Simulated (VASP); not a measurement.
# InF3 (R-3c) in VASP: single point with r2SCAN

Aim: the single point of InF3 with r2SCAN.

Everything below comes from runs of VASP 6.6.1. Logs are shortened: lines on timing, memory, paths and dates and some standing lists are left out, and cuts for length are marked.

## Step 1: The structure

It takes space group R-3c (No. 167, trigonal). The conventional cell has a = 5.298 Å, b = 5.298 Å, c = 14.601 Å, α = 90.00°, β = 90.00°, γ = 120.00°. In (site symmetry -3) has 6 F at 2.08 Å as nearest neighbours. Around F (site symmetry 2) lie 2 In at 2.08 Å.

The cell comes from a database or a generator and needn't be the stable form of this composition.

## Step 2: Single point, r2SCAN

Contents of POSCAR:

```
InF3
1.0
    2.6488367570      1.5293066147      4.8670944837
   -2.6488367570      1.5293066147      4.8670944837
    0.0000000000     -3.0586132294      4.8670944837
In F
2 6
Direct
    1.0000000000      1.0000000000      0.0000000000
    0.5000000000      0.5000000000      0.5000000000
    0.8828350200      0.2500000000      0.6171649800
    0.2500000000      0.6171649800      0.8828350200
    0.3828350200      0.1171649800      0.7500000000
    0.7500000000      0.3828350200      0.1171649800
    0.1171649800      0.7500000000      0.3828350200
    0.6171649800      0.8828350200      0.2500000000
```

Contents of INCAR.step1:

```
SYSTEM = InF3
  ALGO = Normal
  EDIFF = 1E-4
  ENCUT = 520
  GGA = PE
  ISMEAR = 0
  LASPH = .TRUE.
  LCHARG = .FALSE.
  LREAL = .FALSE.
  LWAVE = .TRUE.
  NBANDS = 44
  NELM = 100
  PREC = Accurate
  SIGMA = 0.02
```

Contents of INCAR.step2:

```
SYSTEM = InF3
  ALGO = Normal
  EDIFF = 1E-6
  ENCUT = 520
  ISIF = 2
  ISMEAR = 0
  ISTART = 1
  LASPH = .TRUE.
  LCHARG = .FALSE.
  LMIXTAU = .TRUE.
  LREAL = .FALSE.
  LWAVE = .FALSE.
  METAGGA = R2SCAN
  NBANDS = 44
  NELM = 100
  PREC = Accurate
  SIGMA = 0.02
```

Contents of KPOINTS:

```
k-points
0
G
  6 6 6
  0 0 0
```

Potentials or basis: VASP PAW PBE potentials, release 64 (In_d, F).

On the command line:

```bash
$ cat potpaw_PBE.64/In_d/POTCAR potpaw_PBE.64/F/POTCAR > POTCAR
$ cp INCAR.step1 INCAR
$ mpirun -np 1 vasp_std > vasp.out
$ cp INCAR.step2 INCAR
$ mpirun -np 1 vasp_std > vasp.out
```

OUTCAR:

```text
SYSTEM = InF3
   EDIFF = 1E-6
   ENCUT = 520
   ISIF = 2
   ISMEAR = 0
   ISTART = 1
   LASPH = .TRUE.
   LREAL = .FALSE.
   METAGGA = R2SCAN
   NELM = 100
   PREC = Accurate

 ion  position               nearest neighbor table
   1  0.000  0.000  0.000-   4 2.08   6 2.08   3 2.08   7 2.08   5 2.08   8 2.08   2 3.91   2 3.91
                             2 3.91   2 3.91   2 3.91   2 3.91
   2  0.500  0.500  0.500-   3 2.08   7 2.08   6 2.08   4 2.08   5 2.08   8 2.08   1 3.91   1 3.91
                             1 3.91   1 3.91   1 3.91   1 3.91
   3  0.883  0.250  0.617-   2 2.08   1 2.08
   4  0.250  0.617  0.883-   1 2.08   2 2.08
   5  0.383  0.117  0.750-   1 2.08   2 2.08
   6  0.750  0.383  0.117-   1 2.08   2 2.08
   7  0.117  0.750  0.383-   2 2.08   1 2.08
   8  0.617  0.883  0.250-   1 2.08   2 2.08

  LATTYP: Found a trigonal (rhomboedric) cell.
 ALAT       =     5.7483670377
 COS(alpha) =     0.5753301746

  Lattice vectors:

 A1 = (   2.6488367570,   1.5293066147,   4.8670944837)
 A2 = (  -2.6488367570,   1.5293066147,   4.8670944837)
 A3 = (   0.0000000000,  -3.0586132294,   4.8670944837)

Analysis of symmetry for initial positions (statically):
=====================================================================
 Subroutine PRICEL returns:
 Original cell was already a primitive cell.

 Routine SETGRP: Setting up the symmetry group for a
 trigonal (rhombohedral) supercell.

 Subroutine GETGRP returns: Found 12 space group operations
 (whereof  6 operations were pure point group operations)
 out of a pool of 12 trial point group operations.

The static configuration has the point symmetry S_6 .
 The point group associated with its full space group is D_3d.

Analysis of symmetry for dynamics (positions and initial velocities):
=====================================================================
 Subroutine PRICEL returns:
 Original cell was already a primitive cell.

 Routine SETGRP: Setting up the symmetry group for a
 trigonal (rhombohedral) supercell.

 Subroutine GETGRP returns: Found 12 space group operations
 (whereof  6 operations were pure point group operations)
 out of a pool of 12 trial point group operations.

The dynamic configuration has the point symmetry S_6 .
 The point group associated with its full space group is D_3d.

 Subroutine INISYM returns: Found 12 space group operations
 (whereof  6 operations are pure point group operations),
 and found     1 'primitive' translations

----------------------------------------------------------------------------------------

                                     Primitive cell

  volume of cell :     118.2962

  direct lattice vectors                    reciprocal lattice vectors
     2.648836757  1.529306615  4.867094484     0.188762104  0.108981852  0.068487130
    -2.648836757  1.529306615  4.867094484    -0.188762104  0.108981852  0.068487130
     0.000000000 -3.058613229  4.867094484     0.000000000 -0.217963703  0.068487130

  length of vectors
     5.748367038  5.748367038  5.748367038     0.228470267  0.228470267  0.228470267

  position of ions in fractional coordinates (direct lattice)
     0.000000000  0.000000000  0.000000000
     0.500000000  0.500000000  0.500000000
     0.882835020  0.250000000  0.617164980
     0.250000000  0.617164980  0.882835020
     0.382835020  0.117164980  0.750000000
     0.750000000  0.382835020  0.117164980
     0.117164980  0.750000000  0.382835020
     0.617164980  0.882835020  0.250000000

  ion indices of the primitive-cell ions
   primitive index   ion index
                 1           1
                 2           2
                 3           3
                 4           4
                 5           5
                 6           6
                 7           7
                 8           8

----------------------------------------------------------------------------------------

 KPOINTS: k-points

Automatic generation of k-mesh.
 Grid dimensions read from file:
 generate k-points for:    6    6    6

 Generating k-lattice:

  Cartesian coordinates                     Fractional coordinates (reciprocal lattice)
     0.031460351  0.018163642  0.011414522     0.166666667 -0.000000000  0.000000000
    -0.031460351  0.018163642  0.011414522    -0.000000000  0.166666667  0.000000000
     0.000000000 -0.036327284  0.011414522     0.000000000  0.000000000  0.166666667

  Length of vectors
     0.038078378  0.038078378  0.038078378

  Shift w.r.t. Gamma in fractional coordinates (k-lattice)
     0.000000000  0.000000000  0.000000000

 Subroutine IBZKPT returns following result:
 ===========================================

 Found     32 irreducible k-points:

 Following reciprocal coordinates:
            Coordinates               Weight
  0.000000  0.000000  0.000000      1.000000
  0.166667 -0.000000  0.000000      6.000000
  0.333333  0.000000  0.000000      6.000000
  0.500000  0.000000  0.000000      3.000000
  0.166667  0.166667  0.000000      6.000000
  0.333333  0.166667  0.000000     12.000000
[... 16 lines left out ...]
  0.500000  0.500000  0.166667      6.000000
 -0.333333  0.500000  0.166667     12.000000
 [... further k-points ...]
   k-points           NKPTS =     32   k-points in BZ     NKDIM =     32   number of bands    NBANDS=     44
   number of dos      NEDOS =    301   number of ions     NIONS =      8
   total plane-waves  NPLWV = 110592
   dimension x,y,z NGX =    48 NGY =   48 NGZ =   48
   dimension x,y,z NGXF=    96 NGYF=   96 NGZF=   96
   ions per type =               2   6
   NGX,Y,Z   is equivalent  to a cutoff of  13.88, 13.88, 13.88 a.u.
   NGXF,Y,Z  is equivalent  to a cutoff of  27.76, 27.76, 27.76 a.u.
 SYSTEM =  InF3
   PREC   = accura    normal or accurate (medium, high low for compatibility)
   ISTART =      1    job   : 0-new  1-cont  2-samecut
   ICHARG =      0    charge: 1-file 2-atom 10-const
   ISPIN  =      1    spin polarized calculation?
   LNONCOLLINEAR =      F non collinear calculations
   LSORBIT =      F    spin-orbit coupling
   LASPH  =      T    aspherical Exc in radial PAW
   ENCUT  =  520.0 eV  38.22 Ry    6.18 a.u.  10.69 10.69 10.69*2*pi/ulx,y,z
   NELM   =    100;   NELMIN=  2; NELMDL=  0     # of ELM steps
   EDIFF  = 0.1E-05   stopping-criterion for ELM
   LREAL  =      F    real-space projection
   EDIFFG = 0.1E-04   stopping-criterion for IOM
   NSW    =      0    number of steps for IOM
   IBRION =     -1    ionic relax: 0-MD 1-quasi-New 2-CG
   NFREE  =      0    steps in history (QN), initial steepest desc. (CG)
   ISIF   =      2    stress and relaxation
   ISYM   =      2    0-nonsym 1-usesym 2-fastsym
   POTIM  = 0.5000    time-step for ionic-motion
   TEBEG  =    0.0;   TEEND  =   0.0 temperature during run
   PSTRESS=    0.0 pullay stress
   NELECT =      68.0000    total number of electrons
   NUPDOWN=      -1.0000    fix difference up-down
   EMIN   =  10.00;   EMAX   =-10.00  energy-range for DOS
   EFERMI =   0.00;   METHOD = LEGACY
   ISMEAR =     0;   SIGMA  =   0.02  broadening in eV -4-tet -1-fermi 0-gaus
   EFERMI_NEDOS =   21; number of points for ismear=-14 and -15
   IALGO  =     38    algorithm
   IMIX   =      4    mixing-type and parameters
     AMIX     =   0.40;   BMIX     =  1.00
     AMIX_MAG =   1.60;   BMIX_MAG =  1.00
  volume/ion in A,a.u.               =      14.79        99.79
  Fermi-wavevector in a.u.,A,eV,Ry     =   1.361197  2.572289 25.209641  1.852856
  Thomas-Fermi vector in A             =   2.487794
   LORBIT       =      0    0 simple, 1 ext, 2 COOP (PROOUT), +10 PAW based schemes
   METAGGA = R2SCAN    functional components
   LHFCALC =     F    Hartree Fock is set to
   AEXX    =    0.0000 exact exchange contribution
   IVDW    =     0    specifies the selected vdW correction
   LEPSILON=     F    determine dielectric tensor
   LRPA    =     F    only Hartree local field effects (RPA)
 non-spin polarized calculation
 Gauss-broadening in eV      SIGMA  =   0.02
  energy-cutoff  :      520.00
  volume of cell :      118.30
 maximum number of plane-waves:      3206
 NGX is ok and might be reduce to    48
   NGX = 21   NGY = 21   NGZ = 21

 number of electron      67.9999999 magnetization

 Free energy of the ion-electron system (eV)
  ---------------------------------------------------
  ext. energy  EPLUGINS =         0.00000000
  ---------------------------------------------------
  free energy    TOTEN  =       -85.98888274 eV

  energy without entropy =      -85.98888274  energy(sigma->0) =      -85.98888274

 E-fermi :  -1.6651     XC(G=0):  -9.7110

 val. band max:       -1.7569804142   @ k =   0.5000   0.5000   0.0000
 cond. band min:       3.3626968292   @ k =   0.0000   0.0000   0.0000
 fundamental gap:      5.1196772434
 Fermi energy:        -1.6651497787

 k-point     1 :       0.0000    0.0000    0.0000
  band No.  band energies     occupation
      1     -23.1939      2.00000
      2     -22.7899      2.00000
      3     -22.7899      2.00000
      4     -22.6773      2.00000
      5     -22.6139      2.00000
      6     -22.6139      2.00000
[... 36 lines left out ...]
     43      13.2019      0.00000
     44      13.5410      0.00000

 k-point     2 :       0.1667   -0.0000    0.0000
  band No.  band energies     occupation
      1     -23.1557      2.00000
      2     -22.7837      2.00000
      3     -22.7818      2.00000
      4     -22.6864      2.00000
      5     -22.6480      2.00000
      6     -22.6288      2.00000
[... 36 lines left out ...]
     43      13.1223      0.00000
     44      13.8176      0.00000

 k-point     3 :       0.3333    0.0000    0.0000
  band No.  band energies     occupation
      1     -23.0515      2.00000
      2     -22.7868      2.00000
      3     -22.7597      2.00000
      4     -22.7352      2.00000
      5     -22.6966      2.00000
      6     -22.6664      2.00000
[... 976 lines left out ...]
     43      13.7521      0.00000
     44      14.2227      0.00000

 k-point    24 :      -0.3333    0.5000    0.1667
  band No.  band energies     occupation
      1     -22.9643      2.00000
      2     -22.8879      2.00000
      3     -22.7567      2.00000
      4     -22.7168      2.00000
      5     -22.6917      2.00000
      6     -22.6771      2.00000
[... 36 lines left out ...]
     43      13.9813      0.00000
     44      14.2115      0.00000

 [... further k-points ...]
[... 5 lines left out ...]
  --------------------------------------------------------------------------------------
  -------------------------------------------------------------------------------------
  Total        0.4933411      0.4933411      0.5486934      0.0000000      0.0000000      0.0000000
  in kB        6.6817017      6.6817017      7.4313809      0.0000000      0.0000000      0.0000000
  external PRESSURE =       6.9315948 kB  Pullay stress =       0.0000000 kB

 VOLUME and BASIS-vectors are now :
 -----------------------------------------------------------------------------
  energy-cutoff  :      520.00
  volume of cell :      118.30
      direct lattice vectors                 reciprocal lattice vectors
     2.648836757  1.529306615  4.867094484     0.188762104  0.108981852  0.068487130
    -2.648836757  1.529306615  4.867094484    -0.188762104  0.108981852  0.068487130
     0.000000000 -3.058613229  4.867094484     0.000000000 -0.217963703  0.068487130

 POSITION                                       TOTAL-FORCE (eV/Angst)
 -----------------------------------------------------------------------------------
      0.00000      0.00000      0.00000        -0.000000      0.000000      0.000000
      0.00000      0.00000      7.30064        -0.000000      0.000000      0.000000
      1.67628     -0.15522      8.51742         0.027587      0.047783      0.000000
     -0.97256     -1.37409      8.51742         0.027587     -0.047783      0.000000
      0.70372     -1.52931      6.08387         0.055175      0.000000      0.000000
      0.97256      1.37409      6.08387        -0.027587      0.047783      0.000000
     -1.67628      0.15522      6.08387        -0.027587     -0.047783      0.000000
     -0.70372      1.52931      8.51742        -0.055175      0.000000     -0.000000
 -----------------------------------------------------------------------------------
    total drift:                               -0.000000      0.000000     -0.000000

  FREE ENERGIE OF THE ION-ELECTRON SYSTEM (eV)
  ---------------------------------------------------
  free  energy   TOTEN  =       -85.9888827408 eV

  energy  without entropy=      -85.9888827408  energy(sigma->0) =      -85.98888274
```

Wall time 13 min (1 thread of AMD EPYC 9R45 (Zen 5), shared host); peak memory 0.4 GiB.

What came out:

```
Free energy            : -85.9889 eV
Pressure               : 0.7 GPa
Largest force          : 0.055 eV/Å
Band gap on the k mesh : 5.12 eV, indirect (least direct gap 5.17 eV)
```

Forces in eV/Å, atoms in the order of the input:
```
In   0.000  0.000  0.000
In   0.000  0.000  0.000
F    0.028  0.048  0.000
F    0.028 -0.048  0.000
F    0.055  0.000  0.000
F   -0.028  0.048  0.000
F   -0.028 -0.048  0.000
F   -0.055  0.000  0.000
```

Levels at points of the mesh, in eV from the valence-band top:
| k point | band 32 | band 33 | band 34 | band 35 | band 36 | band 37 |
| --- | --- | --- | --- | --- | --- | --- |
| (0.00, 0.00, 0.00) | -0.11 | -0.05 | -0.05 | 5.12 | 10.90 | 11.77 |
| (0.50, 0.00, 0.00) | -0.28 | -0.16 | -0.16 | 7.79 | 7.79 | 12.22 |
| (0.50, 0.50, 0.00) | -0.24 | -0.08 | 0.00 | 7.69 | 9.42 | 10.73 |
| (0.50, 0.50, 0.50) | -0.18 | -0.18 | -0.18 | 7.62 | 7.62 | 12.84 |

Caveat: the PAW data sets were made with another functional, which shifts forces and pressure a little; spin-orbit coupling is left out, which moves the levels of the heavy elements.
